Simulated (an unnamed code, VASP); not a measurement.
# Cross-check of Ni3N between VASP and the unnamed code

Aim: how closely do two programs agree when they are given the same cell, functional and k mesh? The cell is taken from a series of runs on this material, whose earlier steps may have relaxed, scaled, displaced or heated it; both programs get it as it stands.

Main program and level: unnamed code; plane waves, with VASP 6.6.1 beside it; PBE with D3(BJ).

## Step 1: The structure

Symmetry: P6_322, No. 182, hexagonal system. Conventional cell: a = 4.580 Å, b = 4.580 Å, c = 4.229 Å, α = 90.00°, β = 90.00°, γ = 120.00°. Nearest to Ni lie 2 N at 1.87 Å. Nearest to N lie 6 Ni at 1.87 Å. Farther neighbours and most contacts between anions are not listed.

## Step 2: unnamed code: relaxation of cell and atoms, PBE with D3(BJ)

The unnamed code runs on its default PAW (the set named soft_2) files.

The relaxed volume is the usual yardstick between codes: in a stiff, nearly cubic crystal its relative difference is about their pressure difference at one cell divided by the bulk modulus.

The input, input.yaml:

```yaml
crystal:
  lattice:
    - [4.5797245533, 0.0, 0.0]
    - [-2.2898622767, 3.9661578055, 0.0]
    - [0.0, 0.0, 4.22891415]
  atoms:
    - { symbol: Ni, position: [0.0, 0.6722354, 0.5] }
    - { symbol: Ni, position: [0.0, 0.3277646, 0.0] }
    - { symbol: Ni, position: [0.6722354, 0.6722354, 0.0] }
    - { symbol: Ni, position: [0.6722354, 0.0, 0.5] }
    - { symbol: Ni, position: [0.3277646, 0.3277646, 0.5] }
    - { symbol: Ni, position: [0.3277646, 0.0, 0.0] }
    - { symbol: "N", position: [0.66666667, 0.33333333, 0.75] }
    - { symbol: "N", position: [0.33333333, 0.66666667, 0.25] }
kpoints:
  mp_grid: { grid: [9, 9, 8] }
hamiltonian:
  xc: pbe
  dispersion: d3bj
scf:
  occupations: { method: gaussian, width: 0.1 }
output:
  forces: true
  stress: true
  eigenvalues: true
relax:
  adjacent_minimum: "off"
  f_tol: 0.005
  max_steps: 60
  cell: { stress_tol: 0.03 }
```

Run with:

```bash
dft run input.yaml --threads 4 --pin off --max-ram 16384MiB --backend cpu --events-out ev --progress --plain --runs-dir out
```

Numbers of over 12 decimals in the logs are rounded to 6 here.

The program printed:

```text
Engine: dft, aarch64-unknown-linux-gnu
Pseudopotentials: kind: paw
Pseudopotential: Ni, paw, valence charge 18, recommended cutoff 420 eV (normal), Ni.paw
Pseudopotential: N, paw, valence charge 5, recommended cutoff 420 eV (normal), N.paw
Functional definition: PBE
  parameter kappa = 0.804
  parameter beta = 0.066725
  exchange = pbe_x(kappa = kappa, mu = beta*pi^2/3)
  correlation = pbe_c(beta = beta)
Crystal: 8 atoms, lattice volume = 76.814 Å³
Basis set: ecut = 420 eV, 1521 PW (Γ), exchange–correlation on 64×64×60 points (8 copies of the dense FFT grid, shifted against one another)
Bands: 71, of which v1, the nominal top of the filled ones, is band 59 counted from 1 (58 counted from 0)
Symmetry: 12 space group operations
Space group: P6322 (ITA 182), of the structure as read, at distance tolerance 4.3e-5 Å
k-points: 60 of 648 (time reversal used)
Non-local potential: Ni, projectors of the file, l = 0: 3, l = 1: 2, l = 2: 3, l = 3: 1
Non-local potential: N, projectors of the file, l = 0: 2, l = 1: 2, l = 2: 1
PAW form: soft (Blöchl's): semilocal exchange-correlation on the pseudo side does not see the compensation charge
PAW one-centre angular grid: Ni, 590 points (default); XC on 64 Gauss nodes
PAW one-centre angular grid: N, 110 points (default); XC on 64 Gauss nodes
Initial density: superposition of atomic densities (neutral atoms: chi_scale 0, normalization atom), corrected by the library's trained network
Initial wavefunctions: pseudopotential atomic-orbital guess
Functional: x = pbe(κ = 0.804, μ = 0.219515), c = pbe(β = 0.066725)
SCF iter   1: F=—  HF=-35809.043478 eV  |F-HF|=—  |Δ(HF+E_count)|=         —  Δρ=1.39e-2  dr2=4.12e-2  ethr=1.77e-3  ⟨swp⟩=5.3  Hψ=12709  notcnv=0  defer=103
preconditioner: auto → Kerker (q_TF=auto, 2.931 Å⁻¹)  [metal: Δε(μ)=0.016 eV  Ē_g=8.429 eV  σ=0.100 eV  W_gap=0.09  n_scr=26 (ndim 8)  ℏωp=35.4 eV  f_vac=0.000  D(μ)=4.32/eV (n_scr^D=46)]
SCF iter   2: F=—  HF=-35809.031423 eV  |F-HF|=—  |Δ(HF+E_count)|=   1.21e-2  Δρ=6.18e-3  dr2=1.09e-2  ethr=3.49e-5  ⟨swp⟩=2.7  Hψ=7794  notcnv=0  defer=106
SCF iter   3: F=—  HF=-35809.028459 eV  |F-HF|=—  |Δ(HF+E_count)|=   2.96e-3  Δρ=1.21e-3  dr2=7.95e-4  ethr=9.22e-6  ⟨swp⟩=2.0  Hψ=5222  notcnv=0  defer=106
SCF iter   4: F=—  HF=-35809.028393 eV  |F-HF|=—  |Δ(HF+E_count)|=   6.62e-5  Δρ=5.90e-4  dr2=1.54e-4  ethr=6.74e-7  ⟨swp⟩=2.2  Hψ=6761  notcnv=0  defer=106
SCF iter   5: F=—  HF=-35809.028348 eV  |F-HF|=—  |Δ(HF+E_count)|=   4.49e-5  Δρ=1.44e-4  dr2=1.22e-5  ethr=1.31e-7  ⟨swp⟩=2.3  Hψ=6535  notcnv=0  defer=106
SCF iter   6: F=—  HF=-35809.028314 eV  |F-HF|=—  |Δ(HF+E_count)|=   3.44e-5  Δρ=3.46e-5  dr2=6.20e-7  ethr=1.03e-8  ⟨swp⟩=2.2  Hψ=6023  notcnv=0  defer=106
SCF iter   7: F=-35809.028313 eV  HF=-35809.028313 eV  |F-HF|=3.59e-9  |Δ(HF+E_count)|=   7.16e-8  Δρ=7.86e-6  dr2=3.77e-8  ethr=8.47e-11  ⟨swp⟩=10.0  Hψ=20621  notcnv=0
SCF 1 converged in 7 iterations: F = -35809.028313 eV  dr2 = 3.77e-8
  greatest PAW one-centre occupation: 1.001 electrons in one spin orbital (limit 2), on the Ni atom at site 5 (counted from 0), in its partial waves of l = 1
relax step   1: F+E_penalty+E_count = -35809.02831348 eV  Δ(F+E_penalty+E_count) = +0.000e0 eV  max|allowed force component| = 8.477e-3 eV/Å  Δτ_max = 0.0000 Å  P = +0.646 GPa  Ω = 76.814 Å³  (7 SCF iters, dr2 threshold 1.00e-7 eV, accepted)
[...]
relax step   5: F+E_penalty+E_count = -35809.02972161 eV  Δ(F+E_penalty+E_count) = +1.727e-5 eV  max|allowed force component| = 7.012e-5 eV/Å  Δτ_max = 0.0004 Å  P = -0.013 GPa  Ω = 77.043 Å³  energy of the carried Pulay correction = -4.755e-4 eV  (6 SCF iters, dr2 threshold 5.92e-9 eV, accepted)
[...]
relax step   6: F+E_penalty+E_count = -35809.03023064 eV  Δ(F+E_penalty+E_count) = -5.090e-4 eV  max|allowed force component| = 1.184e-4 eV/Å  Δτ_max = 0.0000 Å  P = -0.005 GPa  Ω = 77.043 Å³  stress off target by 1.36e-2 GPa  SCF on the basis re-selected at this cell (its energy is not comparable with the rows above)  (6 SCF iters)
basis re-selected at this cell: Δ(F+E_penalty+E_count) = -5.090e-4 eV, ΔP = +0.008 GPa vs the last step (what re-selecting the basis moved, of the pressure what is left beyond the Pulay correction that the steps carried, after the strain that the cell walked since its last selection, with what the two solves' SCF thresholds leave and, on support functions, any second-order correction that the steps lacked; it is no m [...]
SCF converged after 6 iterations
Free energy (F): -35809.030231 eV
Harris-Foulkes:  -35809.030231 eV  (|F-HF|=1.46e-11)
Internal energy: -35809.008043 eV  (E = F + TS)
E sigma→0 (E₀):  -35809.019137 eV
Entropy (-TS):   -0.022187 eV (-2.773 meV/atom)
Fermi energy:    17.655455 eV
--- Per-component energies (eV) ---
  E_band       = -1717.659291
  E_kinetic    = 1960.471084
  E_local      = -21747.709675  (includes V_loc(G=0)·N_el)
  E_nonlocal   = 3925.953102
  E_hartree    = 9083.181646
  E_xc         = -628.274144
  E_vxc        = -808.281398  (∫ρ·V_xc dr)
  E_paw        = -10046.719675  (= ΣΔE_a)
  E_vpaw       = -3214.458832  (= ΣTr[D̂ρ^β])
  E_aug_tail   = 0.002886  (compensation charges beyond the density's cutoff)
  E_ewald      = -18352.815197
  E_disp       = -3.098070  (pairwise vdW)
  E_smearing   = -0.022187  (= −TS)
  E_closure    = 0.000000  (closes the sum)
  Σ components = -35809.030231   (vs F -35809.030231, Δ=0.00e0)
--- Forces (eV/Å), atoms counted from 1 ---
  atom   1  Ni     0.00005919    -0.00010252     0.00000000
  atom   2  Ni    -0.00005919     0.00010252     0.00000000
  atom   3  Ni    -0.00005919    -0.00010252    -0.00000000
  atom   4  Ni    -0.00011838    -0.00000000    -0.00000000
  atom   5  Ni     0.00005919     0.00010252    -0.00000000
  atom   6  Ni     0.00011838     0.00000000    -0.00000000
  atom   7  N      0.00000000    -0.00000000    -0.00000000
  atom   8  N     -0.00000000     0.00000000    -0.00000000
  max |Σ_I F_I| component: 7.52e-17 eV/Å
--- Stress (GPa, compression-positive) ---
       -0.013587       0.000000       0.000000
        0.000000      -0.013587       0.000000
       -0.000000       0.000000       0.011056
  P = ⅓ Tr σ = -0.0054 GPa (-0.054 kbar)
--- Band table (eV; the first three rows and the last of 60) ---
  k-point 0: bands = [... 55 lower, 16.9360, 17.5017, 17.5017, 18.0454, 18.4048, 18.4591, 18.4591, 18.8613, ... 8 higher]
  k-point 1: bands = [... 55 lower, 16.9043, 17.3865, 17.6195, 18.1294, 18.1455, 18.1625, 18.7575, 18.8359, ... 8 higher]
  k-point 2: bands = [... 55 lower, 16.8445, 17.2614, 17.7654, 17.8215, 17.9862, 18.3599, 18.8438, 18.9957, ... 8 higher]
  k-point 59: bands = [... 55 lower, 16.8449, 17.0167, 17.0167, 17.1876, 17.1876, 18.8524, 18.8524, 20.3312, ... 8 higher]
--- Relaxed structure (5 steps of the walk, 5 accepted, 1 SCFs on fresh bases) ---
  F+E_penalty+E_count = -35809.03023064 eV   max|allowed force component| = 1.184e-4 eV/Å   (the final SCF, on the basis selected at the relaxed cell)
  cell:  # Å, volume = 77.0426 Å³
    - [4.571837, 2.8817845743756844e-11, 0]
    - [-2.285919, 3.959327, 0]
    - [0, 0, 4.256166]
  atoms:
    - { symbol: Ni, position: [-1.6653345369377348e-16, 0.672095, 0.500000] }
    - { symbol: Ni, position: [0, 0.327905, 0] }
    - { symbol: Ni, position: [0.672095, 0.672095, 0] }
    - { symbol: Ni, position: [0.672095, 0, 0.500000] }
    - { symbol: Ni, position: [0.327905, 0.327905, 0.500000] }
    - { symbol: Ni, position: [0.327905, 0, 0] }
    - { symbol: N, position: [0.666667, 0.333333, 0.75] }
    - { symbol: N, position: [0.333333, 0.666667, 0.250000] }
```

Run time: 63 s. Hardware: 4 threads of Arm Neoverse V1, shared host; peak memory 0.58 GiB.

Reading the cycles: dr2 is the Hartree energy of the density residual (eV), the measure of convergence; HF is the Harris–Foulkes estimate of the energy, which meets the free energy F at convergence.

## Step 3: VASP: relaxation of cell and atoms, PBE with D3(BJ)

The same cell, functional, mesh and smearing now go to VASP, with its own data sets.

Lines of VASP's logs that name or quote its potential files are left out.

The input, INCAR:

```
SYSTEM = Ni3N
PREC = Accurate
ENCUT = 600
EDIFF = 1E-07
NELM = 120
ISMEAR = 0
SIGMA = 0.1
LREAL = .FALSE.
ALGO = Normal
GGA = PE
IVDW = 12
NBANDS = 43
LASPH = .TRUE.
LORBIT = 11
LWAVE = .FALSE.
LCHARG = .FALSE.
ISIF = 3
IBRION = 2
NSW = 80
EDIFFG = -0.005
GGA_COMPAT = .FALSE.
NELMIN = 4
KPAR = 2
```

The input, POSCAR:

```
Ni3N
1.0
    4.5797250000      0.0000000000      0.0000000000
   -2.2898620000      3.9661580000      0.0000000000
    0.0000000000      0.0000000000      4.2289140000
Ni N
6 2
Direct
    0.0000000890      0.6722354480      0.5000000000
    0.9999999110      0.3277645520      0.0000000000
    0.6722352123      0.6722354480      0.0000000000
    0.6722353416      0.0000000000      0.5000000000
    0.3277645694      0.3277645520      0.5000000000
    0.3277646584      0.0000000000      0.0000000000
    0.6666665631      0.3333334174      0.7500001182
    0.3333332185      0.6666665826      0.2500001182
```

The input, KPOINTS:

```
Automatic mesh
0
Gamma
9 9 8
0 0 0
```

Potentials, in the order of the species: Ni and N (PBE family, release 64).

Run with:

```bash
mpirun -np 2 vasp_std
```

The program printed:

```text
[banner, memory and clock lines left out]
running    2 mpi-ranks, on    1 nodes
 distrk:  each k-point on    1 cores,    2 groups
 distr:  one band on    1 cores,    1 groups

 POSCAR found type information on POSCAR NiN
 POSCAR found :  2 types and       8 ions
 LDA part: xc-table for (Slater+PW92), standard interpolation
 POSCAR, INCAR and KPOINTS ok, starting setup
 FFT: planning ... GRIDC
 FFT: planning ... GRID_SOFT
 FFT: planning ... GRID
 WAVECAR not read
 entering main loop
       N       E                     dE             d eps       ncg     rms          rms(c)
DAV:   1     0.627635785366E+03    0.62764E+03   -0.34903E+04  5160   0.257E+03
DAV:   2     0.293101567014E+02   -0.59833E+03   -0.57595E+03  5160   0.492E+02
DAV:   3    -0.528586241451E+02   -0.82169E+02   -0.78121E+02  5694   0.201E+02
DAV:   4    -0.583153714158E+02   -0.54567E+01   -0.53157E+01  5642   0.508E+01
DAV:   5    -0.584706199304E+02   -0.15525E+00   -0.15498E+00  5693   0.853E+00    0.338E+01
DAV:   6    -0.547344236826E+02    0.37362E+01   -0.91149E+01  6515   0.118E+02    0.241E+01
DAV:   7    -0.491449033718E+02    0.55895E+01   -0.24687E+01  6440   0.697E+01    0.988E+00
DAV:   8    -0.492861800758E+02   -0.14128E+00   -0.34071E+00  5995   0.106E+01    0.312E+00
DAV:   9    -0.492044597345E+02    0.81720E-01   -0.13325E-01  7154   0.320E+00    0.953E-01
DAV:  10    -0.492013255018E+02    0.31342E-02   -0.82553E-02  6003   0.148E+00    0.322E-01
DAV:  11    -0.492017063146E+02   -0.38081E-03   -0.60458E-03  5514   0.658E-01    0.798E-02
DAV:  12    -0.492016522395E+02    0.54075E-04   -0.37945E-04  5824   0.194E-01    0.208E-02
DAV:  13    -0.492016445928E+02    0.76467E-05   -0.23156E-05  6379   0.444E-02    0.109E-02
DAV:  14    -0.492016410305E+02    0.35622E-05   -0.35129E-06  7804   0.201E-02    0.307E-03
DAV:  15    -0.492016407310E+02    0.29956E-06   -0.92469E-07  5285   0.698E-03    0.119E-03
DAV:  16    -0.492016405822E+02    0.14876E-06   -0.57705E-08  2771   0.169E-03    0.479E-04
DAV:  17    -0.492016405920E+02   -0.98171E-08   -0.34808E-08  2685   0.128E-03
   1 F= -.52308187E+02 E0= -.52297163E+02  d E =-.523082E+02
[...]
2 F= -.52308947E+02 E0= -.52297804E+02  d E =-.759716E-03
[...]
3 F= -.52309749E+02 E0= -.52298656E+02  d E =-.156209E-02
[...]
4 F= -.52310374E+02 E0= -.52299284E+02  d E =-.624963E-03
[...]
5 F= -.52310672E+02 E0= -.52299583E+02  d E =-.922455E-03
 curvature:  -1.14 expect dE=-0.422E-04 dE for cont linesearch -0.190E-04
 ZBRENT: extrapolating
 opt :   2.1565  next Energy=   -52.310693 (dE=-0.943E-03)
 bond charge predicted
       N       E                     dE             d eps       ncg     rms          rms(c)
DAV:   1    -0.492155946631E+02    0.29691E-03   -0.88429E-03  5265   0.596E-01    0.120E-01
DAV:   2    -0.492154434564E+02    0.15121E-03   -0.66992E-04  5770   0.348E-01    0.651E-02
DAV:   3    -0.492153888985E+02    0.54558E-04   -0.17426E-04  6134   0.178E-01    0.395E-02
DAV:   4    -0.492153639442E+02    0.24954E-04   -0.48869E-05  6276   0.788E-02    0.506E-03
DAV:   5    -0.492153647266E+02   -0.78234E-06   -0.13384E-05  5549   0.380E-02    0.347E-03
DAV:   6    -0.492153647141E+02    0.12452E-07   -0.37003E-07  4336   0.591E-03
   6 F= -.52310699E+02 E0= -.52299610E+02  d E =-.949294E-03
 curvature:  -1.25 expect dE=-0.106E-04 dE for cont linesearch -0.478E-06
 trial: gam=-0.00016 g(F)=  0.546E-05 g(S)=  0.305E-05 ort = 0.194E-04 (trialstep = 0.116E+01)
 search vector abs. value=  0.850E-05
 reached required accuracy - stopping structural energy minimisation
```

Hardware: 2 MPI ranks of AMD EPYC 9R45 (Zen 5), shared host.

(Part 1 of 2 ends here.)

[Lines on the potential files, build, host, timing and source positions are cut from VASP's logs without a mark.]

[Logs are printed without paths, hosts, clocks, repeated set-up lines and the standing remarks that a program may print on its own settings, such as how far it seeks lower states.]

[Hosts, paths, dates, database ids (printed as entryN), source tags and the programs' standing remarks are cut or masked in the printed files.]

[VASP runs that did not converge can be left out without a line of their own.]
